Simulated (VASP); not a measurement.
# A VASP study of CdSe (Cadmoselite) (r2SCAN + rVV10): structure first, properties next, part 2 of 8

How well does r2SCAN + rVV10 reproduce what experiment finds for CdSe (Cadmoselite)? The cell is relaxed first, and properties follow on it. The start is a cell from a database of measured crystal structures.

VASP 6.6.1, plane waves and PAW; the level of theory is named at each step.

So far. Step 2 (First try): The fault in the input: mixing far too strong (IMIX = 1, AMIX = 2.0 and BMIX = 0.0001). Lower AMIX to 0.4 or under and return to the default mixer.

The database entry behind the starting cell differs from later determinations by our own check (inner coordinate of an old entry), so it need not match the best structure at ambient conditions.

## Step 3: Full relaxation (r2SCAN + rVV10)

Level of this step: r2SCAN with rVV10; plane waves and PAW (Cd, Se) (VASP).

The start need not lie at this functional's minimum. ISIF = 3 frees volume, shape and positions, and EDIFFG sets the threshold on forces and stress at which the search stops.

File INCAR:

```
SYSTEM = CdSe
PREC = Accurate
ENCUT = 400
EDIFF = 1E-06
NELM = 100
ISMEAR = 0
SIGMA = 0.05
LREAL = .FALSE.
ALGO = Normal
METAGGA = R2SCAN
LUSE_VDW = .TRUE.
IVDW_NL = 2
BPARAM = 11.95
CPARAM = 0.0093
LASPH = .TRUE.
NBANDS = 24
LORBIT = 11
LWAVE = .FALSE.
LCHARG = .FALSE.
KPAR = 4
IBRION = 2
NSW = 60
ISIF = 3
EDIFFG = -0.01
```

File POSCAR:

```
CdSe
1.0
    4.3000000000      0.0000000000      0.0000000000
   -2.1500000000      3.7239092363      0.0000000000
    0.0000000000      0.0000000000      7.0200000000
Cd Se
2 2
Direct
    0.3333333333      0.6666666667      0.0000000000
    0.6666666667      0.3333333333      0.5000000000
    0.3333333333      0.6666666667      0.3850000000
    0.6666666667      0.3333333333      0.8850000000
```

File KPOINTS:

```
Automatic mesh
0
Gamma
6 6 3
0 0 0
```

PAW data sets: Cd and Se (PBE family, release 64).

Command:

```sh
> mpirun -np 4 vasp_std
```

The program printed:

```text
[banner, memory and clock lines left out]
running    4 mpi-ranks, on    1 nodes
 distrk:  each k-point on    1 cores,    4 groups
 distr:  one band on    1 cores,    1 groups

 POSCAR found type information on POSCAR CdSe
 POSCAR found :  2 types and       4 ions
 [... a notice as in an earlier step ...]

 [... a notice as in an earlier step ...]

 LDA part: xc-table for (None), standard interpolation
 POSCAR, INCAR and KPOINTS ok, starting setup
 FFT: planning ... GRIDC
 FFT: planning ... GRID_SOFT
 FFT: planning ... GRID
 WAVECAR not read
 entering main loop
       N       E                     dE             d eps       ncg     rms          rms(c)
Total rVV10 correction in eV:      1.1393183    44.2282166
Total rVV10 correction in eV:      1.1393183    44.2282166
Total rVV10 correction in eV:      1.1393183    44.2282166
Total rVV10 correction in eV:      1.1393183    44.2282166
[... 5 cycles as in an earlier step ...]
Total rVV10 correction in eV:      1.1485012    44.2282160
Total rVV10 correction in eV:      1.1485012    44.2282160
Total rVV10 correction in eV:      1.1485012    44.2282160
Total rVV10 correction in eV:      1.1485012    44.2282160
DAV:   6    -0.706368709790E+02    0.97182E+01   -0.71454E+00   672   0.320E+01    0.107E+01
Total rVV10 correction in eV:      1.1534224    44.2282159
Total rVV10 correction in eV:      1.1534224    44.2282159
Total rVV10 correction in eV:      1.1534224    44.2282159
Total rVV10 correction in eV:      1.1534224    44.2282159
DAV:   7    -0.705937179745E+02    0.43153E-01   -0.48875E-01   808   0.581E+00    0.802E+00
Total rVV10 correction in eV:      1.1672246    44.2282159
Total rVV10 correction in eV:      1.1672246    44.2282159
Total rVV10 correction in eV:      1.1672246    44.2282159
Total rVV10 correction in eV:      1.1672246    44.2282159
DAV:   8    -0.706051834158E+02   -0.11465E-01   -0.24390E-01   696   0.507E+00    0.169E+00
Total rVV10 correction in eV:      1.1739102    44.2282159
Total rVV10 correction in eV:      1.1739102    44.2282159
Total rVV10 correction in eV:      1.1739102    44.2282159
Total rVV10 correction in eV:      1.1739102    44.2282159
DAV:   9    -0.706082691086E+02   -0.30857E-02   -0.39452E-02   832   0.130E+00    0.282E-01
Total rVV10 correction in eV:      1.1739018    44.2282159
Total rVV10 correction in eV:      1.1739018    44.2282159
Total rVV10 correction in eV:      1.1739018    44.2282159
Total rVV10 correction in eV:      1.1739018    44.2282159
DAV:  10    -0.706079400301E+02    0.32908E-03   -0.33093E-03   720   0.451E-01    0.157E-01
Total rVV10 correction in eV:      1.1736128    44.2282159
Total rVV10 correction in eV:      1.1736128    44.2282159
Total rVV10 correction in eV:      1.1736128    44.2282159
Total rVV10 correction in eV:      1.1736128    44.2282159
DAV:  11    -0.706079225518E+02    0.17478E-04   -0.19776E-03   728   0.448E-01    0.704E-02
Total rVV10 correction in eV:      1.1735435    44.2282159
Total rVV10 correction in eV:      1.1735435    44.2282159
Total rVV10 correction in eV:      1.1735435    44.2282159
Total rVV10 correction in eV:      1.1735435    44.2282159
DAV:  12    -0.706079424981E+02   -0.19946E-04   -0.11273E-04   784   0.106E-01    0.401E-02
Total rVV10 correction in eV:      1.1736695    44.2282159
Total rVV10 correction in eV:      1.1736695    44.2282159
Total rVV10 correction in eV:      1.1736695    44.2282159
Total rVV10 correction in eV:      1.1736695    44.2282159
DAV:  13    -0.706079415262E+02    0.97190E-06   -0.41895E-05   752   0.641E-02    0.459E-03
Total rVV10 correction in eV:      1.1736769    44.2282159
Total rVV10 correction in eV:      1.1736769    44.2282159
Total rVV10 correction in eV:      1.1736769    44.2282159
Total rVV10 correction in eV:      1.1736769    44.2282159
DAV:  14    -0.706079420826E+02   -0.55648E-06   -0.87933E-07   592   0.816E-03
Total rVV10 correction in eV:      1.1736705    44.2282159
Total rVV10 correction in eV:      1.1736705    44.2282159
Total rVV10 correction in eV:      1.1736705    44.2282159
Total rVV10 correction in eV:      1.1736705    44.2282159
Total rVV10 correction in eV:      1.1736753    44.2282159
Total rVV10 correction in eV:      1.1736753    44.2282159
Total rVV10 correction in eV:      1.1736753    44.2282159
Total rVV10 correction in eV:      1.1736753    44.2282159
   1 F= -.70607942E+02 E0= -.70607942E+02  d E =-.706079E+02
 curvature:   0.00 expect dE= 0.000E+00 dE for cont linesearch  0.000E+00
 trial: gam= 0.00000 g(F)=  0.162E-01 g(S)=  0.274E-01 ort = 0.000E+00 (trialstep = 0.100E+01)
 search vector abs. value=  0.436E-01
 bond charge predicted
       N       E                     dE             d eps       ncg     rms          rms(c)
Total rVV10 correction in eV:      1.1729581    44.2282159
Total rVV10 correction in eV:      1.1729581    44.2282159
Total rVV10 correction in eV:      1.1729581    44.2282159
Total rVV10 correction in eV:      1.1729581    44.2282159
DAV:   1    -0.707599301917E+02   -0.15199E+00   -0.10043E+01   672   0.242E+01    0.317E+00
Total rVV10 correction in eV:      1.1785291    44.2282174
Total rVV10 correction in eV:      1.1785291    44.2282174
Total rVV10 correction in eV:      1.1785291    44.2282174
Total rVV10 correction in eV:      1.1785291    44.2282174
DAV:   2    -0.706469969599E+02    0.11293E+00   -0.46137E-01   768   0.721E+00    0.120E+00
Total rVV10 correction in eV:      1.1806803    44.2282173
Total rVV10 correction in eV:      1.1806803    44.2282173
Total rVV10 correction in eV:      1.1806803    44.2282173
Total rVV10 correction in eV:      1.1806803    44.2282173
DAV:   3    -0.706314467562E+02    0.15550E-01   -0.31479E-02   760   0.148E+00    0.958E-01
Total rVV10 correction in eV:      1.1823924    44.2282173
Total rVV10 correction in eV:      1.1823924    44.2282173
Total rVV10 correction in eV:      1.1823924    44.2282173
Total rVV10 correction in eV:      1.1823924    44.2282173
DAV:   4    -0.706256389263E+02    0.58078E-02   -0.10695E-02   800   0.775E-01    0.175E-01
Total rVV10 correction in eV:      1.1826010    44.2282173
Total rVV10 correction in eV:      1.1826010    44.2282173
Total rVV10 correction in eV:      1.1826010    44.2282173
Total rVV10 correction in eV:      1.1826010    44.2282173
DAV:   5    -0.706256733439E+02   -0.34418E-04   -0.13482E-03   760   0.323E-01    0.970E-02
Total rVV10 correction in eV:      1.1827285    44.2282173
Total rVV10 correction in eV:      1.1827285    44.2282173
Total rVV10 correction in eV:      1.1827285    44.2282173
Total rVV10 correction in eV:      1.1827285    44.2282173
DAV:   6    -0.706256833171E+02   -0.99732E-05   -0.13266E-04   784   0.823E-02    0.279E-02
Total rVV10 correction in eV:      1.1827944    44.2282173
Total rVV10 correction in eV:      1.1827944    44.2282173
Total rVV10 correction in eV:      1.1827944    44.2282173
Total rVV10 correction in eV:      1.1827944    44.2282173
DAV:   7    -0.706256849969E+02   -0.16798E-05   -0.17630E-05   712   0.477E-02    0.159E-02
Total rVV10 correction in eV:      1.1828454    44.2282173
Total rVV10 correction in eV:      1.1828454    44.2282173
Total rVV10 correction in eV:      1.1828454    44.2282173
Total rVV10 correction in eV:      1.1828454    44.2282173
DAV:   8    -0.706256866909E+02   -0.16940E-05   -0.19827E-06   616   0.697E-03    0.588E-03
Total rVV10 correction in eV:      1.1828701    44.2282173
Total rVV10 correction in eV:      1.1828701    44.2282173
Total rVV10 correction in eV:      1.1828701    44.2282173
Total rVV10 correction in eV:      1.1828701    44.2282173
DAV:   9    -0.706256871743E+02   -0.48337E-06   -0.20503E-07   392   0.355E-03
Total rVV10 correction in eV:      1.1828877    44.2282173
Total rVV10 correction in eV:      1.1828877    44.2282173
Total rVV10 correction in eV:      1.1828877    44.2282173
Total rVV10 correction in eV:      1.1828877    44.2282173
Total rVV10 correction in eV:      1.1828828    44.2282173
Total rVV10 correction in eV:      1.1828828    44.2282173
Total rVV10 correction in eV:      1.1828828    44.2282173
Total rVV10 correction in eV:      1.1828828    44.2282173
   2 F= -.70625687E+02 E0= -.70625687E+02  d E =-.177451E-01
[...]
3 F= -.70626222E+02 E0= -.70626222E+02  d E =-.182798E-01
[...]
4 F= -.70627760E+02 E0= -.70627760E+02  d E =-.153794E-02
[...]
5 F= -.70627824E+02 E0= -.70627824E+02  d E =-.160193E-02
[...]
6 F= -.70628973E+02 E0= -.70628973E+02  d E =-.114906E-02
[...]
7 F= -.70630461E+02 E0= -.70630461E+02  d E =-.263727E-02
[...]
8 F= -.70630442E+02 E0= -.70630442E+02  d E =0.188971E-04
 trial-energy change:    0.000019  1 .order    0.000017   -0.000202    0.000236
 step:   0.7510(harm=  0.7510)  dis= 0.00054  next Energy=   -70.630508 (dE=-0.466E-04)
 bond charge predicted
       N       E                     dE             d eps       ncg     rms          rms(c)
Total rVV10 correction in eV:      1.1797541    44.2282164
Total rVV10 correction in eV:      1.1797541    44.2282164
Total rVV10 correction in eV:      1.1797541    44.2282164
Total rVV10 correction in eV:      1.1797541    44.2282164
DAV:   1    -0.706311482475E+02   -0.70603E-03   -0.26120E-02   680   0.142E+00    0.208E-01
Total rVV10 correction in eV:      1.1792831    44.2282163
Total rVV10 correction in eV:      1.1792831    44.2282163
Total rVV10 correction in eV:      1.1792831    44.2282163
Total rVV10 correction in eV:      1.1792831    44.2282163
DAV:   2    -0.706305617208E+02    0.58653E-03   -0.20760E-03   744   0.516E-01    0.700E-02
Total rVV10 correction in eV:      1.1791055    44.2282163
Total rVV10 correction in eV:      1.1791055    44.2282163
Total rVV10 correction in eV:      1.1791055    44.2282163
Total rVV10 correction in eV:      1.1791055    44.2282163
DAV:   3    -0.706305139157E+02    0.47805E-04   -0.14109E-04   744   0.104E-01    0.622E-02
Total rVV10 correction in eV:      1.1789802    44.2282163
Total rVV10 correction in eV:      1.1789802    44.2282163
Total rVV10 correction in eV:      1.1789802    44.2282163
Total rVV10 correction in eV:      1.1789802    44.2282163
DAV:   4    -0.706305061602E+02    0.77555E-05   -0.28513E-05   760   0.321E-02    0.863E-03
Total rVV10 correction in eV:      1.1789711    44.2282163
Total rVV10 correction in eV:      1.1789711    44.2282163
Total rVV10 correction in eV:      1.1789711    44.2282163
Total rVV10 correction in eV:      1.1789711    44.2282163
DAV:   5    -0.706305059366E+02    0.22369E-06   -0.27334E-06   576   0.173E-02
Total rVV10 correction in eV:      1.1789577    44.2282163
Total rVV10 correction in eV:      1.1789577    44.2282163
Total rVV10 correction in eV:      1.1789577    44.2282163
Total rVV10 correction in eV:      1.1789577    44.2282163
Total rVV10 correction in eV:      1.1789646    44.2282163
Total rVV10 correction in eV:      1.1789646    44.2282163
Total rVV10 correction in eV:      1.1789646    44.2282163
Total rVV10 correction in eV:      1.1789646    44.2282163
   9 F= -.70630506E+02 E0= -.70630506E+02  d E =-.449029E-04
 curvature:  -0.40 expect dE=-0.101E-05 dE for cont linesearch -0.447E-07
 trial: gam=-0.00603 g(F)=  0.119E-05 g(S)=  0.134E-05 ort = 0.384E-05 (trialstep = 0.145E+01)
 search vector abs. value=  0.249E-05
 reached required accuracy - stopping structural energy minimisation
```

Wall time 7.9 min (4 MPI ranks of AMD EPYC 7R43, shared host); peak memory 1.3 GiB; 31 min of CPU time.

OUTCAR, selected parts (step 3):

```text
ion  position               nearest neighbor table
   1  0.333  0.667  0.000-   4 2.61   4 2.61   4 2.61   3 2.70
   2  0.667  0.333  0.500-   3 2.61   3 2.61   3 2.61   4 2.70
   3  0.333  0.667  0.385-   2 2.61   2 2.61   2 2.61   1 2.70
   4  0.667  0.333  0.885-   1 2.61   1 2.61   1 2.61   2 2.70

  LATTYP: Found a hexagonal cell.
 ALAT       =     4.3000000000
 C/A-ratio  =     1.6325581395

 Subroutine GETGRP returns: Found 12 space group operations
 (whereof  6 operations were pure point group operations)

The static configuration has the point symmetry C_3v.
 The point group associated with its full space group is C_6v.

 Found     14 irreducible k-points:

   k-points           NKPTS =     14   k-points in BZ     NKDIM =     14   number of bands    NBANDS=     24

   dimension x,y,z NGX =    28 NGY =   28 NGZ =   48
   dimension x,y,z NGXF=    56 NGYF=   56 NGZF=   96

   ENCUT  =  400.0 eV  29.40 Ry    5.42 a.u.   7.01  7.01 11.45*2*pi/ulx,y,z

   NELECT =      36.0000    total number of electrons

 k-points in reciprocal lattice and weights: Automatic mesh
   0.00000000  0.00000000  0.00000000       0.009
   0.16666667 -0.00000000  0.00000000       0.056
   0.33333333 -0.00000000  0.00000000       0.056
   0.50000000 -0.00000000  0.00000000       0.028
   0.16666667  0.16666667  0.00000000       0.056
   0.33333333  0.16666667  0.00000000       0.111
   0.33333333  0.33333333  0.00000000       0.019
   0.00000000  0.00000000  0.33333333       0.019
   0.16666667 -0.00000000  0.33333333       0.111
[...]
0.33333333  0.16666667  0.33333333       0.222
   0.33333333  0.33333333  0.33333333       0.037

 average (electrostatic) potential at core
       1 -45.5916       2 -45.5916       3 -60.9493       4 -60.9493

 E-fermi :   0.7775

 k-point     1 :       0.0000    0.0000    0.0000
  band No.  band energies     occupation
    ...
     14      -0.2036      2.00000
     15      -0.2036      2.00000
     16       0.5084      2.00000
     17       0.5589      2.00000
     18       0.5589      2.00000
     19       1.6332      0.00000
     20       3.1834      0.00000
     21       6.9084      0.00000
     22       6.9084      0.00000
     23       7.2050      0.00000
    ...

 k-point     2 :       0.1667   -0.0000    0.0000
  band No.  band energies     occupation
    ...
     14      -1.2298      2.00000
     15      -0.7716      2.00000
     16      -0.5253      2.00000
     17       0.3026      2.00000
     18       0.3671      2.00000
     19       2.8945      0.00000
     20       4.1259      0.00000
     21       6.1829      0.00000
     22       7.2493      0.00000
     23       7.2871      0.00000
    ...

 k-point     3 :       0.3333   -0.0000    0.0000
  band No.  band energies     occupation
    ...
     14      -2.4839      2.00000
     15      -2.0806      2.00000
     16      -1.0676      2.00000
     17      -0.2918      2.00000
     18      -0.0139      2.00000
     19       3.9476      0.00000
     20       4.3586      0.00000
     21       5.9008      0.00000
     22       6.7769      0.00000
     23       7.5224      0.00000
    ...

  Total       -0.0005670     -0.0005670     -0.0104937      0.0000000      0.0000000      0.0000000
  in kB       -0.0079943     -0.0079943     -0.1479654      0.0000000      0.0000000      0.0000000
  external PRESSURE =      -0.0546513 kB  Pullay stress =       0.0000000 kB

  energy-cutoff  :      400.00
  volume of cell :      113.63
      direct lattice vectors                 reciprocal lattice vectors
     4.315628923  0.000000000  0.000000000     0.231715937  0.133781259  0.000000000
    -2.157814462  3.737444281 -0.000000000    -0.000000000  0.267562517  0.000000000
     0.000000000 -0.000000000  7.044632969    -0.000000000  0.000000000  0.141952037

 POSITION                                       TOTAL-FORCE (eV/Angst)
 -----------------------------------------------------------------------------------
     -0.00000      2.49163      0.03304        -0.000000     -0.000000      0.002486
      2.15781      1.24581      3.55536         0.000000     -0.000000      0.002486
     -0.00000      2.49163      2.67914        -0.000000      0.000000     -0.002486
      2.15781      1.24581      6.20146        -0.000000      0.000000     -0.002486
 -----------------------------------------------------------------------------------
    total drift:                               -0.000000      0.000000      0.008423

  FREE ENERGIE OF THE ION-ELECTRON SYSTEM (eV)
  ---------------------------------------------------
  free  energy   TOTEN  =       -70.6305059366 eV

  energy  without entropy=      -70.6305059365  energy(sigma->0) =      -70.63050594

 reached required accuracy - stopping structural energy minimisation

 total charge
# of ion       s       p       d       tot
------------------------------------------
    1        0.419   0.302   9.566  10.287
    2        0.419   0.302   9.566  10.287
    3        1.437   2.444   0.021   3.902
    4        1.437   2.444   0.021   3.902
--------------------------------------------------
tot          3.711   5.491  19.175  28.378

[... 3 further parts left out ...]
```

CONTCAR:

```
CdSe
   1.00000000000000
     4.3156289234052849    0.0000000000000000    0.0000000000000000
    -2.1578144617026425    3.7374442810030573   -0.0000000000000000
     0.0000000000000000   -0.0000000000000000    7.0446329690800100
  Cd              Se
     2     2
Direct
     0.3333333332999970    0.6666666667000030    0.0046907968577912
     0.6666666667000030    0.3333333332999970    0.5046907968577912
     0.3333333332999970    0.6666666667000030    0.3803092031422067
     0.6666666667000030    0.3333333332999970    0.8803092031422068
```

The gap is read on the k-mesh alone, so it is an upper bound where the band edges lie off the mesh. The PAW data sets were made with PBE, which is usual practice but a small mismatch for other functionals. The run keeps the 12 symmetry operations of its start, so it cannot find a distortion of lower symmetry.

The steps of the relaxation:

```csv
step,energy less that of the first step (eV),largest force (eV/Å),pressure (GPa),volume (Å³)
1,0.0000,0.2896,0.73,112.41
2,-0.0177,0.0420,-0.42,114.49
3,-0.0183,0.0806,-0.26,114.18
4,-0.0198,0.0390,0.04,113.53
5,-0.0199,0.0283,0.12,113.37
6,-0.0210,0.0249,0.11,113.40
7,-0.0225,0.0105,0.06,113.48
8,-0.0225,0.0074,-0.09,113.79
9,-0.0226,0.0025,-0.01,113.63
```

```csv
"conventional cell, symmetrised",before,after,change
a (Å),4.300,4.316,+0.4 %
b (Å),4.300,4.316,+0.4 %
c (Å),7.020,7.045,+0.4 %
volume (Å³/atom),28.10,28.41,+1.1 %
```

The atoms that moved most (Å, as changes of fractional coordinates times the final cell):

```csv
atom,dx,dy,dz,length
Cd1,0.000,0.000,0.033,0.033
Se3,0.000,0.000,-0.033,0.033
Se4,0.000,0.000,-0.033,0.033
Cd2,0.000,0.000,0.033,0.033
```

The relaxed structure:

```cif
data_structure
_symmetry_space_group_name_H-M 'P 1'
_symmetry_Int_Tables_number 1
_cell_length_a 4.3156
_cell_length_b 4.3156
_cell_length_c 7.0446
_cell_angle_alpha 90.000
_cell_angle_beta 90.000
_cell_angle_gamma 120.000
_cell_volume 113.63
loop_
_atom_site_label
_atom_site_type_symbol
_atom_site_fract_x
_atom_site_fract_y
_atom_site_fract_z
_atom_site_occupancy
Cd1 Cd 0.33333 0.66667 0.00469 1
Cd2 Cd 0.66667 0.33333 0.50469 1
Se3 Se 0.33333 0.66667 0.38031 1
Se4 Se 0.66667 0.33333 0.88031 1
```

A gap read on the k-mesh alone can miss the band edges.

This step gave:

| Property | Result |
| --- | --- |
| electrons | 36 |
| bands | 24 |
| irreducible k-points | 14 |
| symmetry operations | 12 |
| free energy (TOTEN) | -70.6305 eV |
| Fermi energy | 0.7775 eV |
| pressure | -0.005465 GPa |
| metallic | no |
| valence top at k | 0, 0, 0 |
| conduction bottom at k | 0, 0, 0 |
| least direct gap at k | 0, 0, 0 |
| SCF cycles over all ionic steps | 65 |
| gap on the k-mesh | 1.074 eV |
| least direct gap on the k-mesh | 1.074 eV |

It ends with a largest force of 0.002 eV/Å and a pressure of -0.01 GPa. The volume lies +1.1 % from that of the database's start.

(Part 2 of 8 ends here.)

[Lines on the potential files, build, host, timing and source positions are cut from VASP's logs without a mark.]

[Logs are printed without paths, hosts, clocks, repeated set-up lines and the standing remarks that a program may print on its own settings, such as how far it seeks lower states.]

[Hosts, paths, dates, database ids (printed as entryN), source tags and the programs' standing remarks are cut or masked in the printed files.]

[A measured line is paired with the nearest computed mode of its activity, which favours agreement.]

[In band tables of VASP the shares of atoms and orbitals are scaled to a sum of 1 inside the atoms' spheres.]
